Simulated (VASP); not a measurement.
# TaRu (Cmmm) in VASP: single point with r2SCAN

Aim: the single point of TaRu with r2SCAN.

Everything below comes from runs of VASP 6.6.1. Logs are shortened: lines on timing, memory, paths and dates and some standing lists are left out, and cuts for length are marked.

## 1. The cell of the first run

Symmetry: Cmmm, No. 65, orthorhombic system. The conventional cell has a = 3.242 Å, b = 4.683 Å, c = 4.162 Å, α = 90.00°, β = 90.00°, γ = 90.00°. Ta (site symmetry mmm) has 8 Ru at 2.64 to 3.13 Å and 6 Ta at 2.85 to 3.24 Å within 3.5 Å. Within 3.5 Å of Ru (site symmetry mmm) lie 8 Ta at 2.64 to 3.13 Å and 6 Ru at 2.85 to 3.24 Å.

## 2. Single point, r2SCAN (strain -0.0200 x Voigt [1, 0, 0, 0, 0, 0])

POSCAR

```
TaRu
1.0
    1.6210395600     -2.3416130000      0.0000000000
    1.6210395600      2.3416130000      0.0000000000
    0.0000000000      0.0000000000      4.1624230000
Ta Ru
1 1
Direct
    0.5000000000      0.5000000000      0.5000000000
    0.0000000000      0.0000000000      0.0000000000
```

INCAR.step1

```
SYSTEM = TaRu
  ALGO = Normal
  EDIFF = 1E-4
  ENCUT = 520
  GGA = PE
  ISMEAR = 0
  LASPH = .TRUE.
  LCHARG = .FALSE.
  LREAL = .FALSE.
  LWAVE = .TRUE.
  NBANDS = 20
  NELM = 80
  PREC = Accurate
  SIGMA = 0.15
```

INCAR.step2

```
SYSTEM = TaRu
  ALGO = Normal
  EDIFF = 1E-6
  ENCUT = 520
  ISIF = 2
  ISMEAR = 0
  ISTART = 1
  LASPH = .TRUE.
  LCHARG = .TRUE.
  LELF = .TRUE.
  LMIXTAU = .TRUE.
  LREAL = .FALSE.
  LVHAR = .TRUE.
  LWAVE = .FALSE.
  METAGGA = R2SCAN
  NBANDS = 20
  NELM = 80
  PREC = Accurate
  SIGMA = 0.15
```

KPOINTS

```
k-points
0
G
  18 18 12
  0 0 0
```

Potentials or basis: VASP PAW PBE potentials, release 64 (Ta_pv, Ru_pv).

On the command line:

```
> cat potpaw_PBE.64/Ta_pv/POTCAR potpaw_PBE.64/Ru_pv/POTCAR > POTCAR
> cp INCAR.step1 INCAR
> mpirun -np 1 vasp_std > vasp.out
> cp INCAR.step2 INCAR
> mpirun -np 1 vasp_std > vasp.out
```

OUTCAR:

```text
SYSTEM = TaRu
   EDIFF = 1E-6
   ENCUT = 520
   ISIF = 2
   ISMEAR = 0
   ISTART = 1
   LASPH = .TRUE.
   LREAL = .FALSE.
   METAGGA = R2SCAN
   NELM = 80
   PREC = Accurate

 ion  position               nearest neighbor table
   1  0.500  0.500  0.500-   2 2.64   2 2.64   2 2.64   2 2.64   2 3.13   2 3.13   2 3.13   2 3.13

   2  0.000  0.000  0.000-   1 2.64   1 2.64   1 2.64   1 2.64   1 3.13   1 3.13   1 3.13   1 3.13

  LATTYP: Found a base centered orthorhombic cell.
 ALAT       =     3.2420791200
 B/A-ratio  =     1.4445131740
 C/A-ratio  =     1.2838745897

  Lattice vectors:

 A1 = (   1.6210395600,  -2.3416130000,   0.0000000000)
 A2 = (   1.6210395600,   2.3416130000,   0.0000000000)
 A3 = (   0.0000000000,   0.0000000000,   4.1624230000)

Analysis of symmetry for initial positions (statically):
=====================================================================
 Subroutine PRICEL returns:
 Original cell was already a primitive cell.

 Routine SETGRP: Setting up the symmetry group for a
 base centered orthorhombic supercell.

 Subroutine GETGRP returns: Found  8 space group operations
 (whereof  8 operations were pure point group operations)
 out of a pool of  8 trial point group operations.

The static configuration has the point symmetry D_2h.

Analysis of symmetry for dynamics (positions and initial velocities):
=====================================================================
 Subroutine PRICEL returns:
 Original cell was already a primitive cell.

 Routine SETGRP: Setting up the symmetry group for a
 base centered orthorhombic supercell.

 Subroutine GETGRP returns: Found  8 space group operations
 (whereof  8 operations were pure point group operations)
 out of a pool of  8 trial point group operations.

The dynamic configuration has the point symmetry D_2h.

 Subroutine INISYM returns: Found  8 space group operations
 (whereof  8 operations are pure point group operations),
 and found     1 'primitive' translations

----------------------------------------------------------------------------------------

                                     Primitive cell

  volume of cell :      31.5998

  direct lattice vectors                    reciprocal lattice vectors
     1.621039560 -2.341613000  0.000000000     0.308444046 -0.213528025  0.000000000
     1.621039560  2.341613000  0.000000000     0.308444046  0.213528025  0.000000000
     0.000000000  0.000000000  4.162423000     0.000000000  0.000000000  0.240244684

  length of vectors
[... 75 lines left out ...]
   ICHARG =      0    charge: 1-file 2-atom 10-const
   ISPIN  =      1    spin polarized calculation?
   LNONCOLLINEAR =      F non collinear calculations
   LSORBIT =      F    spin-orbit coupling
   LASPH  =      T    aspherical Exc in radial PAW
   ENCUT  =  520.0 eV  38.22 Ry    6.18 a.u.   5.30  5.30  7.74*2*pi/ulx,y,z
   NELM   =     80;   NELMIN=  2; NELMDL=  0     # of ELM steps
   EDIFF  = 0.1E-05   stopping-criterion for ELM
   LREAL  =      F    real-space projection
   EDIFFG = 0.1E-04   stopping-criterion for IOM
   NSW    =      0    number of steps for IOM
   IBRION =     -1    ionic relax: 0-MD 1-quasi-New 2-CG
   NFREE  =      0    steps in history (QN), initial steepest desc. (CG)
   ISIF   =      2    stress and relaxation
   ISYM   =      2    0-nonsym 1-usesym 2-fastsym
   POTIM  = 0.5000    time-step for ionic-motion
   TEBEG  =    0.0;   TEEND  =   0.0 temperature during run
   PSTRESS=    0.0 pullay stress
   NELECT =      25.0000    total number of electrons
   NUPDOWN=      -1.0000    fix difference up-down
   EMIN   =  10.00;   EMAX   =-10.00  energy-range for DOS
   EFERMI =   0.00;   METHOD = LEGACY
   ISMEAR =     0;   SIGMA  =   0.15  broadening in eV -4-tet -1-fermi 0-gaus
   EFERMI_NEDOS =   21; number of points for ismear=-14 and -15
   IALGO  =     38    algorithm
   IMIX   =      4    mixing-type and parameters
     AMIX     =   0.40;   BMIX     =  1.00
     AMIX_MAG =   1.60;   BMIX_MAG =  1.00
  volume/ion in A,a.u.               =      15.80       106.62
  Fermi-wavevector in a.u.,A,eV,Ry     =   1.514118  2.861269 31.192100  2.292555
  Thomas-Fermi vector in A             =   2.623819
   LORBIT       =      0    0 simple, 1 ext, 2 COOP (PROOUT), +10 PAW based schemes
   METAGGA = R2SCAN    functional components
   LHFCALC =     F    Hartree Fock is set to
   AEXX    =    0.0000 exact exchange contribution
   IVDW    =     0    specifies the selected vdW correction
   LEPSILON=     F    determine dielectric tensor
   LRPA    =     F    only Hartree local field effects (RPA)
 non-spin polarized calculation
 Gauss-broadening in eV      SIGMA  =   0.15
  energy-cutoff  :      520.00
  volume of cell :       31.60
 maximum number of plane-waves:       870
 NGX is ok and might be reduce to    24
   NGX = 11   NGY = 11   NGZ = 15

 number of electron      25.0000000 magnetization

 Free energy of the ion-electron system (eV)
  ---------------------------------------------------
  ext. energy  EPLUGINS =         0.00000000
  ---------------------------------------------------
  free energy    TOTEN  =       -74.31807236 eV

  energy without entropy =      -74.29460514  energy(sigma->0) =      -74.30633875

 E-fermi :   8.9002     XC(G=0): -14.4685

 val. band max:        8.8990351299   @ k =  -0.1667   0.0556   0.0000
 cond. band min:       8.9006243687   @ k =   0.5000   0.5000   0.0833
 fundamental gap:      0.0015892388
 Fermi energy:         8.9001851067

 k-point     1 :       0.0000    0.0000    0.0000
  band No.  band energies     occupation
      1     -35.3981      2.00000
      2     -35.1481      2.00000
      3     -34.9500      2.00000
      4     -26.8597      2.00000
      5     -26.3740      2.00000
      6     -26.2235      2.00000
[... 541 lines left out ...]
     19      17.7748      0.00000
     20      20.0119      0.00000

 [... further k-points ...]
[... 5 lines left out ...]
  --------------------------------------------------------------------------------------
  -------------------------------------------------------------------------------------
  Total        0.5315061     -0.2007134      0.2432708     -0.0000000      0.0000000      0.0000000
  in kB       26.9484557    -10.1765856     12.3343293     -0.0000000      0.0000000      0.0000000
  external PRESSURE =       9.7020665 kB  Pullay stress =       0.0000000 kB

 VOLUME and BASIS-vectors are now :
 -----------------------------------------------------------------------------
  energy-cutoff  :      520.00
  volume of cell :       31.60
      direct lattice vectors                 reciprocal lattice vectors
     1.621039560 -2.341613000  0.000000000     0.308444046 -0.213528025  0.000000000
     1.621039560  2.341613000  0.000000000     0.308444046  0.213528025  0.000000000
     0.000000000  0.000000000  4.162423000     0.000000000  0.000000000  0.240244684

 POSITION                                       TOTAL-FORCE (eV/Angst)
 -----------------------------------------------------------------------------------
      1.62104      0.00000      2.08121         0.000000      0.000000      0.000000
      0.00000      0.00000      0.00000         0.000000      0.000000      0.000000
 -----------------------------------------------------------------------------------
    total drift:                                0.000000     -0.000000      0.000000

  FREE ENERGIE OF THE ION-ELECTRON SYSTEM (eV)
  ---------------------------------------------------
  free  energy   TOTEN  =       -74.3180723597 eV

  energy  without entropy=      -74.2946051372  energy(sigma->0) =      -74.30633875
```

OUTCAR.step1:

```text
SYSTEM = TaRu
   EDIFF = 1E-4
   ENCUT = 520
   GGA = PE
   ISMEAR = 0
   LASPH = .TRUE.
   LREAL = .FALSE.
[... 776 lines left out ...]
      1.62104      0.00000      2.08121         0.000000      0.000000      0.000000
      0.00000      0.00000      0.00000        -0.000000      0.000000      0.000000
 -----------------------------------------------------------------------------------
    total drift:                                0.000000     -0.000000      0.000000

  FREE ENERGIE OF THE ION-ELECTRON SYSTEM (eV)
  ---------------------------------------------------
  free  energy   TOTEN  =       -21.2961596377 eV

  energy  without entropy=      -21.2712999396  energy(sigma->0) =      -21.28372979
```

Wall time 6.6 min (1 thread of Intel Xeon 6975P-C (Granite Rapids), shared host); peak memory 0.49 GiB.

What came out:

```
Free energy            : -74.3181 eV
Pressure               : 1.0 GPa
Band gap on the k mesh : zero (an odd number of electrons rules out a gap without spin polarisation)
```

Stress tensor (GPa, compression positive):
```
 2.69  0.00  0.00
 0.00 -1.02  0.00
 0.00  0.00  1.23
```

Levels at points of the mesh, in eV from the Fermi level:
```csv
k point,band 8,band 9,band 10,band 11,band 12,band 13,band 14,band 15,band 16,band 17
"(0.00, 0.00, 0.00)",-5.86,-3.79,-2.94,-1.91,-0.36,-0.25,0.91,2.37,3.65,4.07
"(0.50, 0.00, 0.00)",-4.32,-3.42,-2.89,-2.08,-1.61,-0.91,0.10,3.01,3.71,4.54
"(0.50, 0.50, 0.00)",-5.77,-5.54,-4.41,0.31,1.14,1.93,3.24,4.26,5.47,6.85
"(0.00, 0.00, 0.50)",-5.64,-3.15,-2.15,-1.30,-1.23,-0.96,-0.54,0.03,2.51,2.57
"(0.50, 0.00, 0.50)",-5.65,-3.81,-3.44,-0.17,0.60,0.86,1.18,2.52,4.16,4.27
"(0.50, 0.50, 0.50)",-4.01,-3.97,-3.21,-2.31,-1.28,0.26,1.19,1.88,6.73,6.99
```

Caveat: the cell differs from its parent crystal (strain -0.0200 x Voigt [1, 0, 0, 0, 0, 0]); the PAW data sets were made with another functional, which shifts forces and pressure a little; spin-orbit coupling is left out, which moves the levels of the heavy elements.
